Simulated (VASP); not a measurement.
# LiCuAuO2 (Cm) in VASP: reference runs

How does LiCuAuO2 come out in PBE? The cell is run as given and disturbed.

All numbers are computed with VASP 6.6.1; they aren't measurements. Logs are shortened: lines on timing, memory, paths and dates and some standing lists are left out, and cuts for length are marked.

### Step 1. The structure

It takes space group Cm (No. 8, monoclinic). Conventional cell: a = 5.670 Å, b = 3.312 Å, c = 7.567 Å, α = 90.00°, β = 105.62°, γ = 90.00°. Au (site symmetry m) is surrounded by 2 O at 1.99 to 2.17 Å. Cu (site symmetry m) is surrounded by 3 O at 1.90 Å. Around O (site symmetry m) lie 3 Cu at 1.90 Å and 1 Au at 2.17 Å. O (site symmetry m) is surrounded by 3 Li at 1.91 Å and 1 Au at 1.99 Å. Li (site symmetry m) is surrounded by 3 O at 1.91 Å.

The cell comes from a database or a generator and needn't be the stable form of this composition.

### Step 2. Single point, PBE

The input, INCAR:

```
SYSTEM = LiCuAuO2
PREC = Accurate ; ENCUT = 520
EDIFF = 1E-7 ; ISMEAR = -1
SIGMA = 0.05 ; LREAL = .False.
LASPH = .True. ; NELM = 100
ALGO = Normal ; ISIF = 2
LWAVE = .False. ; LCHARG = .True.
GGA = PE ; LELF = .True.
LVHAR = .True. ; NBANDS = 26
```

The input, KPOINTS:

```
regular mesh
0
Gamma
  9 9 4
  0 0 0
```

The input, POSCAR:

```
LiCuAuO2
1.0
    2.8351857308     -1.6558957482      0.0000000000
    2.8351857308      1.6558957482      0.0000000000
   -2.0377817712      0.0000000000      7.2875720081
Au Cu O Li
1 1 2 1
Direct
    0.9837460000      0.9837460000      0.9482990000
    0.5381130000      0.5381130000      0.6386720000
    0.8780830000      0.8780830000      0.6511660000
    0.0804940000      0.0804940000      0.2214780000
    0.4258140000      0.4258140000      0.2487190000
```

Potentials or basis: VASP PAW PBE potentials, release 64 (Au, Cu, O, Li_sv).

The run is started by

```
> cat potpaw_PBE.64/Au/POTCAR potpaw_PBE.64/Cu/POTCAR potpaw_PBE.64/O/POTCAR potpaw_PBE.64/Li_sv/POTCAR > POTCAR
> mpirun -np 1 vasp_std > vasp.out
```

OUTCAR:

```text
SYSTEM = LiCuAuO2
   PREC = Accurate
   ENCUT = 520
   EDIFF = 1E-7
   ISMEAR = -1
   LREAL = .False.
   LASPH = .True.
   NELM = 100
   ISIF = 2
   GGA = PE

 ion  position               nearest neighbor table
   1  0.984  0.984  0.948-   4 1.99   3 2.17   5 2.90   5 2.90   5 2.90   2 2.95   2 2.95   2 2.95

   2  0.538  0.538  0.639-   3 1.90   3 1.90   3 1.90   1 2.95   1 2.95   1 2.95
   3  0.878  0.878  0.651-   2 1.90   2 1.90   2 1.90   1 2.17
   4  0.080  0.080  0.221-   5 1.91   5 1.91   5 1.91   1 1.99
   5  0.426  0.426  0.249-   4 1.91   4 1.91   4 1.91   1 2.90   1 2.90   1 2.90

  LATTYP: Found a base centered monoclinic cell.
 ALAT       =     5.6703714616
 B/A-ratio  =     0.5840519477
 C/A-ratio  =     1.3345011156
 COS(beta)  =    -0.2692943376

  Lattice vectors:

 A1 = (   2.8351857308,  -1.6558957482,   0.0000000000)
 A2 = (   2.8351857308,   1.6558957482,   0.0000000000)
 A3 = (  -2.0377817712,   0.0000000000,   7.2875720081)

Analysis of symmetry for initial positions (statically):
=====================================================================
 Subroutine PRICEL returns:
 Original cell was already a primitive cell.

 Routine SETGRP: Setting up the symmetry group for a
 base centered monoclinic supercell.

 Subroutine GETGRP returns: Found  2 space group operations
 (whereof  2 operations were pure point group operations)
 out of a pool of  4 trial point group operations.

The static configuration has the point symmetry C_1h.

Analysis of symmetry for dynamics (positions and initial velocities):
=====================================================================
 Subroutine PRICEL returns:
 Original cell was already a primitive cell.

 Routine SETGRP: Setting up the symmetry group for a
 base centered monoclinic supercell.

 Subroutine GETGRP returns: Found  2 space group operations
 (whereof  2 operations were pure point group operations)
 out of a pool of  4 trial point group operations.

The dynamic configuration has the point symmetry C_1h.

 Subroutine INISYM returns: Found  2 space group operations
 (whereof  2 operations are pure point group operations),
 and found     1 'primitive' translations

----------------------------------------------------------------------------------------

                                     Primitive cell

  volume of cell :      68.4270

  direct lattice vectors                    reciprocal lattice vectors
     2.835185731 -1.655895748  0.000000000     0.176355289 -0.301951376  0.049313213
     2.835185731  1.655895748  0.000000000     0.176355289  0.301951376  0.049313213
    -2.037781771  0.000000000  7.287572008     0.000000000  0.000000000  0.137219913

  length of vectors
     3.283331975  3.283331975  7.567117042     0.353139653  0.353139653  0.137219913

  position of ions in fractional coordinates (direct lattice)
     0.983746000  0.983746000  0.948299000
     0.538113000  0.538113000  0.638672000
     0.878083000  0.878083000  0.651166000
     0.080494000  0.080494000  0.221478000
     0.425814000  0.425814000  0.248719000

  ion indices of the primitive-cell ions
   primitive index   ion index
                 1           1
                 2           2
                 3           3
                 4           4
                 5           5

----------------------------------------------------------------------------------------

 KPOINTS: regular mesh

Automatic generation of k-mesh.
 Grid dimensions read from file:
 generate k-points for:    9    9    4

 Generating k-lattice:

  Cartesian coordinates                     Fractional coordinates (reciprocal lattice)
     0.019595032 -0.033550153  0.005479246     0.111111111  0.000000000  0.000000000
     0.019595032  0.033550153  0.005479246     0.000000000  0.111111111  0.000000000
     0.000000000  0.000000000  0.034304978     0.000000000  0.000000000  0.250000000

  Length of vectors
     0.039237739  0.039237739  0.034304978

  Shift w.r.t. Gamma in fractional coordinates (k-lattice)
     0.000000000  0.000000000  0.000000000

 Subroutine IBZKPT returns following result:
 ===========================================

 Found     95 irreducible k-points:

 Following reciprocal coordinates:
            Coordinates               Weight
  0.000000  0.000000  0.000000      1.000000
  0.111111 -0.000000 -0.000000      4.000000
  0.222222 -0.000000  0.000000      4.000000
  0.333333 -0.000000 -0.000000      4.000000
  0.444444 -0.000000  0.000000      4.000000
  0.111111  0.111111 -0.000000      2.000000
[... 16 lines left out ...]
 -0.333333  0.333333  0.000000      2.000000
  0.444444  0.444444  0.000000      2.000000
 [... further k-points ...]
   k-points           NKPTS =     95   k-points in BZ     NKDIM =     95   number of bands    NBANDS=     26
   number of dos      NEDOS =    301   number of ions     NIONS =      5
   total plane-waves  NPLWV =  32256
   dimension x,y,z NGX =    24 NGY =   24 NGZ =   56
   dimension x,y,z NGXF=    48 NGYF=   48 NGZF=  112
   ions per type =               1   1   2   1
   NGX,Y,Z   is equivalent  to a cutoff of  12.15, 12.15, 12.30 a.u.
   NGXF,Y,Z  is equivalent  to a cutoff of  24.30, 24.30, 24.61 a.u.
 SYSTEM =  LiCuAuO2
   PREC   = accura    normal or accurate (medium, high low for compatibility)
   ISTART =      0    job   : 0-new  1-cont  2-samecut
   ICHARG =      2    charge: 1-file 2-atom 10-const
   ISPIN  =      1    spin polarized calculation?
   LNONCOLLINEAR =      F non collinear calculations
   LSORBIT =      F    spin-orbit coupling
   LASPH  =      T    aspherical Exc in radial PAW
   ENCUT  =  520.0 eV  38.22 Ry    6.18 a.u.   6.10  6.10 14.07*2*pi/ulx,y,z
   NELM   =    100;   NELMIN=  2; NELMDL= -5     # of ELM steps
   EDIFF  = 0.1E-06   stopping-criterion for ELM
   LREAL  =      F    real-space projection
   EDIFFG = 0.1E-05   stopping-criterion for IOM
   NSW    =      0    number of steps for IOM
   IBRION =     -1    ionic relax: 0-MD 1-quasi-New 2-CG
   NFREE  =      0    steps in history (QN), initial steepest desc. (CG)
   ISIF   =      2    stress and relaxation
   ISYM   =      2    0-nonsym 1-usesym 2-fastsym
   POTIM  = 0.5000    time-step for ionic-motion
   TEBEG  =    0.0;   TEEND  =   0.0 temperature during run
   PSTRESS=    0.0 pullay stress
   NELECT =      37.0000    total number of electrons
   NUPDOWN=      -1.0000    fix difference up-down
   EMIN   =  10.00;   EMAX   =-10.00  energy-range for DOS
   EFERMI =   0.00;   METHOD = LEGACY
   ISMEAR =    -1;   SIGMA  =   0.05  broadening in eV -4-tet -1-fermi 0-gaus
   EFERMI_NEDOS =   21; number of points for ismear=-14 and -15
   IALGO  =     38    algorithm
   IMIX   =      4    mixing-type and parameters
     AMIX     =   0.40;   BMIX     =  1.00
     AMIX_MAG =   1.60;   BMIX_MAG =  1.00
  volume/ion in A,a.u.               =      13.69        92.35
  Fermi-wavevector in a.u.,A,eV,Ry     =   1.333725  2.520375 24.202347  1.778822
  Thomas-Fermi vector in A             =   2.462561
   LORBIT       =      0    0 simple, 1 ext, 2 COOP (PROOUT), +10 PAW based schemes
   GGA     = PE    functional components
   LHFCALC =     F    Hartree Fock is set to
   AEXX    =    0.0000 exact exchange contribution
   IVDW    =     0    specifies the selected vdW correction
   LEPSILON=     F    determine dielectric tensor
   LRPA    =     F    only Hartree local field effects (RPA)
 non-spin polarized calculation
  energy-cutoff  :      520.00
  volume of cell :       68.43
 maximum number of plane-waves:      1872
   NGX = 13   NGY = 13   NGZ = 29

 number of electron      37.0000004 magnetization

 Free energy of the ion-electron system (eV)
  ---------------------------------------------------
  ext. energy  EPLUGINS =         0.00000000
  ---------------------------------------------------
  free energy    TOTEN  =       -22.10983034 eV

  energy without entropy =      -22.07824373  energy(sigma->0) =      -22.09403704

 E-fermi :   2.9418     XC(G=0): -10.1065

 val. band max:        2.9364131185   @ k =   0.2222   0.1111   0.2500
 cond. band min:       2.9433644878   @ k =  -0.1111   0.1111   0.0000
 fundamental gap:      0.0069513693
 Fermi energy:         2.9418433711

 k-point     1 :       0.0000    0.0000    0.0000
  band No.  band energies     occupation
      1     -39.7782      2.00000
      2     -16.1703      2.00000
      3     -13.3224      2.00000
      4      -3.1408      2.00000
      5      -2.7502      2.00000
      6      -2.7223      2.00000
[... 18 lines left out ...]
     25      15.9012      0.00000
     26      16.0863      0.00000

 k-point     2 :       0.1111   -0.0000   -0.0000
  band No.  band energies     occupation
      1     -39.7770      2.00000
      2     -16.1252      2.00000
      3     -13.3093      2.00000
      4      -3.0824      2.00000
      5      -2.8884      2.00000
      6      -2.6596      2.00000
[... 18 lines left out ...]
     25      14.9180      0.00000
     26      16.2035      0.00000

 k-point     3 :       0.2222   -0.0000    0.0000
  band No.  band energies     occupation
      1     -39.7740      2.00000
      2     -16.0092      2.00000
      3     -13.2756      2.00000
      4      -3.1613      2.00000
      5      -2.9573      2.00000
      6      -2.4746      2.00000
[... 18 lines left out ...]
     25      14.2564      0.00000
     26      15.2323      0.00000

 k-point     4 :       0.3333   -0.0000   -0.0000
  band No.  band energies     occupation
      1     -39.7706      2.00000
      2     -15.8742      2.00000
      3     -13.2364      2.00000
      4      -3.3878      2.00000
      5      -2.8514      2.00000
      6      -2.2398      2.00000
[... 18 lines left out ...]
     25      13.9456      0.00000
     26      14.8347      0.00000
[... 496 lines left out ...]
      1     -39.7672      2.00000
      2     -15.7428      2.00000
      3     -13.1928      2.00000
      4      -3.2039      2.00000
      5      -2.6647      2.00000
      6      -2.3734      2.00000
[... 18 lines left out ...]
     25      12.7960      0.00000
     26      13.6221      0.00000

 k-point    23 :      -0.3333    0.3333    0.0000
  band No.  band energies     occupation
      1     -39.7666      2.00000
      2     -15.7214      2.00000
      3     -13.1873      2.00000
      4      -2.9876      2.00000
      5      -2.6911      2.00000
      6      -2.5754      2.00000
[... 18 lines left out ...]
     25      12.8136      0.00000
     26      13.3608      0.00000

 k-point    24 :       0.4444    0.4444    0.0000
  band No.  band energies     occupation
      1     -39.7680      2.00000
      2     -15.7781      2.00000
      3     -13.2030      2.00000
      4      -3.4972      2.00000
      5      -2.6339      2.00000
      6      -2.1041      2.00000
[... 18 lines left out ...]
     25      13.1818      0.00000
     26      13.9045      0.00000

 [... further k-points ...]

------------------------ aborting loop because EDIFF is reached ----------------------------------------

  FORCE on cell =-STRESS in cart. coord.  units (eV):
  Direction    XX          YY          ZZ          XY          YZ          ZX
  --------------------------------------------------------------------------------------
  -------------------------------------------------------------------------------------
  Total        0.1145978      0.1951536     -0.2406704      0.0000000      0.0000000     -0.0395443
  in kB        2.6832403      4.5694065     -5.6351554      0.0000000      0.0000000     -0.9259071
  external PRESSURE =       0.5391638 kB  Pullay stress =       0.0000000 kB

 VOLUME and BASIS-vectors are now :
 -----------------------------------------------------------------------------
  energy-cutoff  :      520.00
  volume of cell :       68.43
      direct lattice vectors                 reciprocal lattice vectors
     2.835185731 -1.655895748  0.000000000     0.176355289 -0.301951376  0.049313213
     2.835185731  1.655895748  0.000000000     0.176355289  0.301951376  0.049313213
    -2.037781771  0.000000000  7.287572008     0.000000000  0.000000000  0.137219913

 POSITION                                       TOTAL-FORCE (eV/Angst)
 -----------------------------------------------------------------------------------
      3.64578      0.00000      6.91080        -0.003249      0.000000      0.071691
      1.74983      0.00000      4.65437        -0.023281      0.000000      0.058815
      3.65212      0.00000      4.74542        -0.001476      0.000000      0.151138
      0.00511      0.00000      1.61404         0.013545      0.000000     -0.241819
      1.90769      0.00000      1.81256         0.014461      0.000000     -0.039825
 -----------------------------------------------------------------------------------
    total drift:                               -0.000149     -0.000000      0.000744

  FREE ENERGIE OF THE ION-ELECTRON SYSTEM (eV)
  ---------------------------------------------------
  free  energy   TOTEN  =       -22.1098303386 eV

  energy  without entropy=      -22.0782437321  energy(sigma->0) =      -22.09403704
```

Wall time 87 s (1 thread of Intel Xeon 6975P-C (Granite Rapids), shared host); peak memory 0.31 GiB.

Results:

- Free energy: -22.1098 eV
- Largest force: 0.242 eV/Å
- Band gap on the k mesh: none (metal or under the smearing width)

Forces on the atoms (eV/Å):
```
Au  -0.003  0.000  0.072
Cu  -0.023  0.000  0.059
O   -0.001  0.000  0.151
O    0.014  0.000 -0.242
Li   0.014  0.000 -0.040
```

Caveat: the cutoff is under 1.25 times the usual one of these potentials, so pressure, stress and relaxed cells hold a basis-set (Pulay) error; an odd number of electrons without spin polarisation forces a metal; a magnetic or distorted state may lie lower; the run has no spin polarisation; semilocal functionals often make such compounds metallic where correlation or magnetic order opens a gap, which also shifts bond lengths. With open d or f shells a metallic result of PBE can be an artefact of self-interaction; +U or a hybrid may open a gap.

[end of part 1 of 2]
